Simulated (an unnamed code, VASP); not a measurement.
## SiRu: VASP beside the unnamed code

One calculation is typed for both programs; each brings its own data sets. How far apart do they land? The cell is taken from a series of runs on this material, whose earlier steps may have relaxed, scaled, displaced or heated it; both programs get it as it stands.

Calculated with the unnamed code; plane waves, with VASP 6.6.1 beside it; PBE with D3(BJ).

## (1) Set-up

It takes space group Pm-3m (No. 221, cubic). Conventional cell: a = 2.916 Å, b = 2.916 Å, c = 2.916 Å, α = 90.00°, β = 90.00°, γ = 90.00°. Si has 8 Ru at 2.53 Å nearest. Nearest to Ru lie 8 Si at 2.53 Å. Farther neighbours are not listed.

Coordinates:

```cif
data_structure
_symmetry_space_group_name_H-M 'P 1'
_symmetry_Int_Tables_number 1
_cell_length_a 2.9161
_cell_length_b 2.9161
_cell_length_c 2.9161
_cell_angle_alpha 90.000
_cell_angle_beta 90.000
_cell_angle_gamma 90.000
_cell_volume 24.80
loop_
_atom_site_label
_atom_site_type_symbol
_atom_site_fract_x
_atom_site_fract_y
_atom_site_fract_z
_atom_site_occupancy
Si1 Si 0.50000 0.50000 0.50000 1
Ru2 Ru 0.00000 0.00000 0.00000 1
```

## (2) VASP: relaxation of cell and atoms, PBE with D3(BJ)

The relaxed volume is the usual yardstick between codes: in a stiff, nearly cubic crystal its relative difference is about their pressure difference at one cell divided by the bulk modulus.

Lines of VASP's logs that name or quote its potential files are left out.

Input file INCAR:

```
SYSTEM = SiRu
PREC = Accurate
ENCUT = 500
EDIFF = 1E-07
NELM = 120
ISMEAR = 0
SIGMA = 0.1
LREAL = .FALSE.
ALGO = Normal
GGA = PE
IVDW = 12
NBANDS = 15
LASPH = .TRUE.
LORBIT = 11
LWAVE = .FALSE.
LCHARG = .FALSE.
ISIF = 3
IBRION = 2
NSW = 80
EDIFFG = -0.005
GGA_COMPAT = .FALSE.
NELMIN = 4
```

Input file POSCAR:

```
SiRu
1.0
    2.9161240000      0.0000000000      0.0000000000
    0.0000000000      2.9161240000      0.0000000000
    0.0000000000      0.0000000000      2.9161240000
Si Ru
1 1
Direct
    0.5000000000      0.5000000000      0.5000000000
    0.0000000000      0.0000000000      0.0000000000
```

Input file KPOINTS:

```
Automatic mesh
0
Gamma
12 12 12
0 0 0
```

PAW data sets: Si and Ru_pv (PBE family, release 64).

The run is started by

```sh
> mpirun -np 1 vasp_std
```

Numbers of over 12 decimals in the logs are rounded to 6 here.

What it wrote:

```text
[banner, memory and clock lines left out]
running    1 mpi-ranks, on    1 nodes
 distrk:  each k-point on    1 cores,    1 groups
 distr:  one band on    1 cores,    1 groups

 POSCAR found type information on POSCAR SiRu
 POSCAR found :  2 types and       2 ions
 LDA part: xc-table for (Slater+PW92), standard interpolation
 POSCAR, INCAR and KPOINTS ok, starting setup
 FFT: planning ... GRIDC
 FFT: planning ... GRID_SOFT
 FFT: planning ... GRID
 WAVECAR not read
 entering main loop
       N       E                     dE             d eps       ncg     rms          rms(c)
DAV:   1     0.121717845278E+03    0.12172E+03   -0.98655E+03  2528   0.115E+03
DAV:   2    -0.144633854253E+02   -0.13618E+03   -0.13149E+03  2800   0.319E+02
DAV:   3    -0.165967651405E+02   -0.21334E+01   -0.21235E+01  3157   0.413E+01
DAV:   4    -0.166110802076E+02   -0.14315E-01   -0.14311E-01  3012   0.347E+00
DAV:   5    -0.166113624452E+02   -0.28224E-03   -0.28223E-03  3411   0.368E-01    0.169E+01
DAV:   6    -0.160251796765E+02    0.58618E+00   -0.30214E+00  2751   0.191E+01    0.412E+00
DAV:   7    -0.159162029840E+02    0.10898E+00   -0.32799E-01  2751   0.648E+00    0.387E+00
DAV:   8    -0.158967493325E+02    0.19454E-01   -0.46471E-02  2884   0.178E+00    0.353E-01
DAV:   9    -0.158967025513E+02    0.46781E-04   -0.75774E-04  3226   0.195E-01    0.259E-01
DAV:  10    -0.158967030478E+02   -0.49642E-06   -0.22201E-04  2884   0.166E-01    0.378E-02
DAV:  11    -0.158966906331E+02    0.12415E-04   -0.22249E-05  3206   0.548E-02    0.104E-02
DAV:  12    -0.158966899382E+02    0.69484E-06   -0.29988E-07  3070   0.478E-03    0.394E-03
DAV:  13    -0.158966896918E+02    0.24644E-06   -0.26155E-08  2136   0.126E-03    0.651E-04
DAV:  14    -0.158966896719E+02    0.19905E-07   -0.24568E-09  1841   0.475E-04
   1 F= -.17071693E+02 E0= -.17070571E+02  d E =-.170717E+02
 curvature:   0.00 expect dE= 0.000E+00 dE for cont linesearch  0.000E+00
 trial: gam= 0.00000 g(F)=  0.000E+00 g(S)=  0.103E-01 ort = 0.000E+00 (trialstep = 0.100E+01)
 search vector abs. value=  0.103E-01
 bond charge predicted
       N       E                     dE             d eps       ncg     rms          rms(c)
DAV:   1    -0.160998791257E+02   -0.20319E+00   -0.35372E+00  2562   0.231E+01    0.519E+00
DAV:   2    -0.158921094213E+02    0.20777E+00   -0.11710E+00  2534   0.119E+01    0.171E+00
DAV:   3    -0.158590754062E+02    0.33034E-01   -0.75586E-02  2541   0.306E+00    0.401E-01
DAV:   4    -0.158572366464E+02    0.18388E-02   -0.10853E-02  2800   0.790E-01    0.188E-01
DAV:   5    -0.158573299419E+02   -0.93295E-04   -0.13992E-04  3118   0.109E-01    0.132E-01
DAV:   6    -0.158574191989E+02   -0.89257E-04   -0.10489E-04  2905   0.875E-02    0.209E-02
DAV:   7    -0.158574172973E+02    0.19015E-05   -0.23525E-06  3083   0.150E-02    0.472E-03
DAV:   8    -0.158574160757E+02    0.12216E-05   -0.96816E-08  2616   0.289E-03    0.950E-04
DAV:   9    -0.158574161054E+02   -0.29645E-07   -0.10854E-08  1533   0.906E-04
   2 F= -.17066487E+02 E0= -.17065406E+02  d E =0.520676E-02
 trial-energy change:    0.005207  1 .order    0.005430   -0.010253    0.021113
 step:   0.3364(harm=  0.3269)  dis= 0.00000  next Energy=   -17.073426 (dE=-0.173E-02)
 bond charge predicted
       N       E                     dE             d eps       ncg     rms          rms(c)
DAV:   1    -0.159962783662E+02   -0.13886E+00   -0.15758E+00  2555   0.156E+01    0.307E+00
DAV:   2    -0.159049450690E+02    0.91333E-01   -0.55144E-01  2534   0.817E+00    0.104E+00
DAV:   3    -0.158877239100E+02    0.17221E-01   -0.40567E-02  2548   0.215E+00    0.254E-01
DAV:   4    -0.158870748645E+02    0.64905E-03   -0.46231E-03  2786   0.482E-01    0.857E-02
DAV:   5    -0.158870925653E+02   -0.17701E-04   -0.70308E-05  3120   0.745E-02    0.761E-02
DAV:   6    -0.158871214911E+02   -0.28926E-04   -0.36219E-05  2877   0.574E-02    0.125E-02
DAV:   7    -0.158871215326E+02   -0.41480E-07   -0.11633E-06  3240   0.116E-02    0.680E-03
DAV:   8    -0.158871222150E+02   -0.68244E-06   -0.49560E-08  1913   0.248E-03    0.485E-04
DAV:   9    -0.158871222120E+02    0.29552E-08   -0.30286E-09  1484   0.546E-04
   3 F= -.17073445E+02 E0= -.17072342E+02  d E =-.175217E-02
 curvature:  -0.16 expect dE=-0.942E-11 dE for cont linesearch -0.942E-11
 trial: gam=-0.00007 g(F)=  0.385E-66 g(S)=  0.577E-10 ort = 0.769E-06 (trialstep = 0.867E+00)
 search vector abs. value=  0.100E-09
 reached required accuracy - stopping structural energy minimisation
```

Hardware: 1 MPI rank of Intel Xeon Platinum 8488C (Sapphire Rapids), shared host.

Parts of OUTCAR (step 2):

```text
ion  position               nearest neighbor table
   1  0.500  0.500  0.500-   2 2.53   2 2.53   2 2.53   2 2.53   2 2.53   2 2.53   2 2.53   2 2.53

  LATTYP: Found a simple cubic cell.
 ALAT       =     2.9161240000

 Subroutine GETGRP returns: Found 48 space group operations
 (whereof 48 operations were pure point group operations)

The static configuration has the point symmetry O_h .

 Found     84 irreducible k-points:

   k-points           NKPTS =     84   k-points in BZ     NKDIM =     84   number of bands    NBANDS=     15

   dimension x,y,z NGX =    24 NGY =   24 NGZ =   24
   dimension x,y,z NGXF=    48 NGYF=   48 NGZF=   48

   ENCUT  =  500.0 eV  36.75 Ry    6.06 a.u.   5.32  5.32  5.32*2*pi/ulx,y,z

   NELECT =      18.0000    total number of electrons

 k-points in reciprocal lattice and weights: Automatic mesh
   0.00000000  0.00000000  0.00000000       0.001
   0.08333333  0.00000000  0.00000000       0.003
   0.16666667  0.00000000  0.00000000       0.003
   0.25000000  0.00000000  0.00000000       0.003
   0.33333333  0.00000000  0.00000000       0.003
   0.41666667  0.00000000  0.00000000       0.003
   0.50000000  0.00000000  0.00000000       0.002
   0.08333333  0.08333333  0.00000000       0.007
   0.16666667  0.08333333  0.00000000       0.014
[...]
0.50000000  0.50000000  0.41666667       0.003
   0.50000000  0.50000000  0.50000000       0.001

 Edisp (eV)   -1.20907

 average (electrostatic) potential at core
       1 -76.6029       2 -66.3363

 E-fermi :  13.6535

 k-point     1 :       0.0000    0.0000    0.0000
  band No.  band energies     occupation
    ...
      5       8.4019      2.00000
      6       8.4019      2.00000
      7      12.6969      2.00000
      8      12.6969      2.00000
      9      12.6969      2.00000
     10      16.2650      0.00000
     11      16.2650      0.00000
     12      16.2650      0.00000
     13      23.0580      0.00000
     14      23.0580      0.00000
    ...

 k-point     2 :       0.0833    0.0000    0.0000
  band No.  band energies     occupation
    ...
      5       8.4140      2.00000
      6       8.4587      2.00000
      7      12.4078      2.00000
      8      12.4078      2.00000
      9      12.7188      2.00000
     10      15.7805      0.00000
     11      16.6518      0.00000
     12      16.6518      0.00000
     13      22.7117      0.00000
     14      23.4330      0.00000
    ...

 k-point     3 :       0.1667    0.0000    0.0000
  band No.  band energies     occupation
    ...
      5       8.3538      2.00000
      6       8.6200      2.00000
      7      11.7959      2.00000
      8      11.7959      2.00000
      9      12.7795      2.00000
     10      14.8697      0.00000
     11      17.5630      0.00000
     12      17.5630      0.00000
     13      21.8543      0.00000
     14      23.9196      0.00000
    ...

 Edisp (eV)   -1.18632

  Total      -0.00003    -0.00003    -0.00003    -0.00000     0.00000    -0.00000
  in kB      -0.00184    -0.00184    -0.00184    -0.00000     0.00000    -0.00000
  external pressure =       -0.00 kB  Pullay stress =        0.00 kB

  energy-cutoff  :      500.00
  volume of cell :       24.57
      direct lattice vectors                 reciprocal lattice vectors
     2.907216941 -0.000000000  0.000000000     0.343971578 -0.000000000  0.000000000
     0.000000000  2.907216941 -0.000000000     0.000000000  0.343971578 -0.000000000
    -0.000000000  0.000000000  2.907216941    -0.000000000  0.000000000  0.343971578

 POSITION                                       TOTAL-FORCE (eV/Angst)
 -----------------------------------------------------------------------------------
      1.45361      1.45361      1.45361         0.000000     -0.000000      0.000000
      0.00000      0.00000      0.00000        -0.000000      0.000000      0.000000
 -----------------------------------------------------------------------------------
    total drift:                               -0.000000      0.000000      0.000000

  FREE ENERGIE OF THE ION-ELECTRON SYSTEM (eV)
  ---------------------------------------------------
  free  energy   TOTEN  =       -17.0734454283 eV

  energy  without entropy=      -17.0712386481  energy(sigma->0) =      -17.07234204

 reached required accuracy - stopping structural energy minimisation

 total charge
# of ion       s       p       d       tot
------------------------------------------
    1        0.730   0.848   0.000   1.577
    2        0.337   6.318   6.260  12.916
--------------------------------------------------
tot          1.067   7.166   6.260  14.493

[... 3 further parts left out ...]
```

CONTCAR:

```
SiRu
   1.00000000000000
     2.9072169408401107   -0.0000000000000000    0.0000000000000000
     0.0000000000000000    2.9072169408401107   -0.0000000000000000
    -0.0000000000000000    0.0000000000000000    2.9072169408401107
  Si              Ru
     1     1
Direct
     0.5000000000000000    0.5000000000000000    0.5000000000000000
     0.0000000000000000    0.0000000000000000    0.0000000000000000
```

Dispersion corrections of this kind ignore metallic screening and tend to overbind metals.

## (3) the unnamed code: relaxation of cell and atoms, PBE with D3(BJ)

The unnamed code runs on its default PAW (the set named soft_2) files.

The same cell, functional, mesh and smearing now go to the unnamed code, which takes its cutoff from its data sets.

Input file input.yaml:

```yaml
crystal:
  lattice:
    - [2.91612407, 0.0, 0.0]
    - [0.0, 2.91612407, 0.0]
    - [0.0, 0.0, 2.91612407]
  atoms:
    - { symbol: Si, position: [0.5, 0.5, 0.5] }
    - { symbol: Ru, position: [0.0, 0.0, 0.0] }
kpoints:
  mp_grid: { grid: [12, 12, 12] }
hamiltonian:
  xc: pbe
  dispersion: d3bj
scf:
  occupations: { method: gaussian, width: 0.1 }
output:
  forces: true
  stress: true
  eigenvalues: true
relax:
  adjacent_minimum: "off"
  f_tol: 0.005
  max_steps: 60
  cell: { stress_tol: 0.03 }
```

The run is started by

```sh
> dft run input.yaml --threads 4 --pin off --max-ram 8192MiB --backend cpu --events-out ev --progress --plain --runs-dir out
```

What it wrote:

```text
Engine: dft, aarch64-unknown-linux-gnu
Pseudopotentials: kind: paw
Pseudopotential: Si, paw, valence charge 4, recommended cutoff 420 eV (normal), Si.paw
Pseudopotential: Ru, paw, valence charge 16, recommended cutoff 420 eV (normal), Ru.paw
Functional definition: PBE
  parameter kappa = 0.804
  parameter beta = 0.066725
  exchange = pbe_x(kappa = kappa, mu = beta*pi^2/3)
  correlation = pbe_c(beta = beta)
Crystal: 2 atoms, lattice volume = 24.798 Å³
Basis set: ecut = 420 eV, 461 PW (Γ), exchange–correlation on 40×40×40 points (8 copies of the dense FFT grid, shifted against one another)
Bands: 14, of which v1, the nominal top of the filled ones, is band 10 counted from 1 (9 counted from 0)
Symmetry: 48 space group operations
Space group: Pm-3m (ITA 221), of the structure as read, at distance tolerance 2.9e-5 Å
k-points: 84 of 1728
Non-local potential: Si, projectors of the file, l = 0: 2, l = 1: 2, l = 2: 2
Non-local potential: Ru, projectors of the file, l = 0: 3, l = 1: 2, l = 2: 2, l = 3: 1
PAW form: soft (Blöchl's): semilocal exchange-correlation on the pseudo side does not see the compensation charge
PAW one-centre angular grid: Si, 110 points (default); XC on 64 Gauss nodes
PAW one-centre angular grid: Ru, 590 points (default); XC on 64 Gauss nodes
Initial density: superposition of atomic densities (neutral atoms: chi_scale 0, normalization atom), corrected by the library's trained network
Initial wavefunctions: pseudopotential atomic-orbital guess
Functional: x = pbe(κ = 0.804, μ = 0.219515), c = pbe(β = 0.066725)
SCF iter   1: F=—  HF=-6516.917384 eV  |F-HF|=—  |Δ(HF+E_count)|=         —  Δρ=5.41e-3  dr2=8.23e-3  ethr=1.77e-3  ⟨swp⟩=5.1  Hψ=6423  notcnv=0
preconditioner: auto → none  [metal: Δε(μ)=0.079 eV  Ē_g=9.018 eV  σ=0.100 eV  W_gap=0.38  n_scr=6 (ndim 8)  ℏωp=25.8 eV  f_vac=0.000  D(μ)=0.47/eV (n_scr^D=0)  sad-step TF]
SCF iter   2: F=—  HF=-6516.915604 eV  |F-HF|=—  |Δ(HF+E_count)|=   1.78e-3  Δρ=3.47e-3  dr2=3.80e-3  ethr=4.11e-5  ⟨swp⟩=1.8  Hψ=1927  notcnv=0
SCF iter   3: F=—  HF=-6516.914754 eV  |F-HF|=—  |Δ(HF+E_count)|=   8.50e-4  Δρ=3.84e-4  dr2=1.15e-5  ethr=1.90e-5  ⟨swp⟩=2.3  Hψ=1611  notcnv=0
SCF iter   4: F=—  HF=-6516.914781 eV  |F-HF|=—  |Δ(HF+E_count)|=   2.66e-5  Δρ=1.15e-4  dr2=2.43e-6  ethr=5.74e-8  ⟨swp⟩=2.0  Hψ=1947  notcnv=0
iter 5 did not close the SCF: its close was put off for the readings that it lacked (scf_convergence_deferred on its scf_iter line)
SCF iter   5: F=-6516.914780 eV  HF=-6516.914780 eV  |F-HF|=9.08e-9  |Δ(HF+E_count)|=   6.33e-7  Δρ=1.24e-5  dr2=1.54e-8  ethr=1.22e-8  ⟨swp⟩=2.8  Hψ=1942  notcnv=0
SCF iter   6: F=-6516.914780 eV  HF=-6516.914780 eV  |F-HF|=1.09e-10  |Δ(HF+E_count)|=   3.77e-9  Δρ=3.07e-6  dr2=5.50e-10  ethr=7.69e-11  ⟨swp⟩=1.8  Hψ=3781  notcnv=0
SCF 1 converged in 6 iterations: F = -6516.914780 eV  dr2 = 5.50e-10
  greatest PAW one-centre occupation: 0.998 electrons in one spin orbital (limit 2), on the Ru atom at site 1 (counted from 0), in its partial waves of l = 0
relax step   1: F+E_penalty+E_count = -6516.91478001 eV  Δ(F+E_penalty+E_count) = +0.000e0 eV  max|allowed force component| = 3.879e-30 eV/Å  Δτ_max = 0.0000 Å  P = -2.462 GPa  Ω = 24.798 Å³  (6 SCF iters, dr2 threshold 1.00e-7 eV, accepted)
[...]
relax step   2: F+E_penalty+E_count = -6516.91662432 eV  Δ(F+E_penalty+E_count) = -1.844e-3 eV  max|allowed force component| = 5.259e-31 eV/Å  Δτ_max = 0.0000 Å  P = +0.334 GPa  Ω = 24.538 Å³  energy of the carried Pulay correction = +9.579e-5 eV  (6 SCF iters, dr2 threshold 2.00e-7 eV, accepted)
[...]
relax step   3: F+E_penalty+E_count = -6516.91664446 eV  Δ(F+E_penalty+E_count) = -2.015e-5 eV  max|allowed force component| = 5.752e-32 eV/Å  Δτ_max = 0.0000 Å  P = -0.006 GPa  Ω = 24.569 Å³  energy of the carried Pulay correction = +8.439e-5 eV  (6 SCF iters, dr2 threshold 2.00e-7 eV, accepted)
[...]
relax step   4: F+E_penalty+E_count = -6516.91656039 eV  Δ(F+E_penalty+E_count) = +8.407e-5 eV  max|allowed force component| = 1.150e-31 eV/Å  Δτ_max = 0.0000 Å  P = -0.004 GPa  Ω = 24.569 Å³  stress off target by 3.65e-3 GPa  SCF on the basis re-selected at this cell (its energy is not comparable with the rows above)  (9 SCF iters)
basis re-selected at this cell: Δ(F+E_penalty+E_count) = +8.407e-5 eV, ΔP = +0.002 GPa vs the last step (what re-selecting the basis moved, of the pressure what is left beyond the Pulay correction that the steps carried, after the strain that the cell walked since its last selection, with what the two solves' SCF thresholds leave and, on support functions, any second-order correction that the steps lacked; it is no m [...]
SCF converged after 9 iterations
Free energy (F): -6516.916560 eV
Harris-Foulkes:  -6516.916560 eV  (|F-HF|=9.09e-13)
Internal energy: -6516.914355 eV  (E = F + TS)
E sigma→0 (E₀):  -6516.915458 eV
Entropy (-TS):   -0.002205 eV (-1.103 meV/atom)
Fermi energy:    19.904277 eV
--- Per-component energies (eV) ---
  E_band       = -62.494179
  E_kinetic    = 564.146757
  E_local      = -1639.450575  (includes V_loc(G=0)·N_el)
  E_nonlocal   = 368.436449
  E_hartree    = 580.225095
  E_xc         = -249.421679
  E_vxc        = -291.005835  (∫ρ·V_xc dr)
  E_paw        = -3974.124079  (= ΣΔE_a)
  E_vpaw       = -225.070957  (= ΣTr[D̂ρ^β])
  E_aug_tail   = -0.000209  (compensation charges beyond the density's cutoff)
  E_ewald      = -2165.539365
  E_disp       = -1.186750  (pairwise vdW)
  E_smearing   = -0.002205  (= −TS)
  E_closure    = 0.000000  (closes the sum)
  Σ components = -6516.916560   (vs F -6516.916560, Δ=0.00e0)
--- Forces (eV/Å), atoms counted from 1 ---
  atom   1  Si    -0.00000000     0.00000000    -0.00000000
  atom   2  Ru     0.00000000     0.00000000     0.00000000
  max |Σ_I F_I| component: 2.30e-31 eV/Å
--- Stress (GPa, compression-positive) ---
       -0.003651       0.000000      -0.000000
        0.000000      -0.003651       0.000000
       -0.000000       0.000000      -0.003651
  P = ⅓ Tr σ = -0.0037 GPa (-0.037 kbar)
--- Band table (eV; the first three rows and the last of 84) ---
  k-point 0: bands = [... 6 lower, 14.6473, 18.9445, 18.9445, 18.9445, 22.5170, 22.5170, 22.5170, 29.2909]
  k-point 1: bands = [... 6 lower, 14.7041, 18.6555, 18.6555, 18.9664, 22.0326, 22.9036, 22.9036, 28.9434]
  k-point 2: bands = [... 6 lower, 14.8653, 18.0435, 18.0435, 19.0270, 21.1218, 23.8143, 23.8143, 28.0849]
  k-point 83: bands = [... 6 lower, 12.6554, 16.6688, 20.6709, 20.6709, 22.6710, 22.6710, 22.6710, 26.3774]
--- Relaxed structure (3 steps of the walk, 3 accepted, 1 SCFs on fresh bases) ---
  F+E_penalty+E_count = -6516.91656039 eV   max|allowed force component| = 1.150e-31 eV/Å   (the final SCF, on the basis selected at the relaxed cell)
  cell:  # Å, volume = 24.5690 Å³
    - [2.907115, 0, 0.0]
    - [0, 2.907115, 0]
    - [0, 0, 2.907115]
  atoms:
    - { symbol: Si, position: [0.5, 0.5, 0.5] }
    - { symbol: Ru, position: [0, 0, 0.0] }
```

Run time: 1.9 s. Hardware: 4 threads of Arm Neoverse V2, shared host; peak memory 0.32 GiB.

In the SCF lines HF is the Harris–Foulkes energy and dr2 the Hartree energy of the density residual, in eV; the loop may stop once dr2 is under the threshold and the program's other checks hold. Hψ counts applications of the Hamiltonian.

## (4) Side by side

Known differences besides the potentials themselves: the data sets hold 20 valence electrons in the unnamed code (on its default PAW (the set named soft_2) files) and 18 in VASP; the cutoff is 420 eV in the unnamed code and 500 eV in VASP; the unnamed code adds a Pulay correction to the stress that steers its cell, VASP none. Total energies have different zeros and are not compared.

Compared:

```csv
quantity,unnamed code,VASP,difference
volume (Å³),24.57,24.57,-0.01 %
"edge a after relaxation, in the typed setting (Å)",2.907,2.907,+0.00 %
```

## (5) Outcome

```yaml
difference_in_volume_relaxation_of_cell_and_atoms_pbe_with_d3_bj: -0.010 %
```

**Reading.** The difference in volume is -0.010 % (relaxation of cell and atoms, PBE with D3(BJ)), within the 1.2 % picked in this series as the mark of a large difference, as far as the stopping tolerances let one tell. The data sets hold unlike numbers of valence electrons (20 in the unnamed code and 18 in VASP), so part of the differences may come from the potentials. 2 further pairs of this series are not shown here. How closely two codes agree says nothing of how well the functional describes the real material.

[Lines on the potential files, build, host, timing and source positions are cut from VASP's logs without a mark.]

[Logs are printed without paths, hosts, clocks, repeated set-up lines and the standing remarks that a program may print on its own settings, such as how far it seeks lower states.]

[Hosts, paths, dates, database ids (printed as entryN), source tags and the programs' standing remarks are cut or masked in the printed files.]

[VASP runs that did not converge can be left out without a line of their own.]
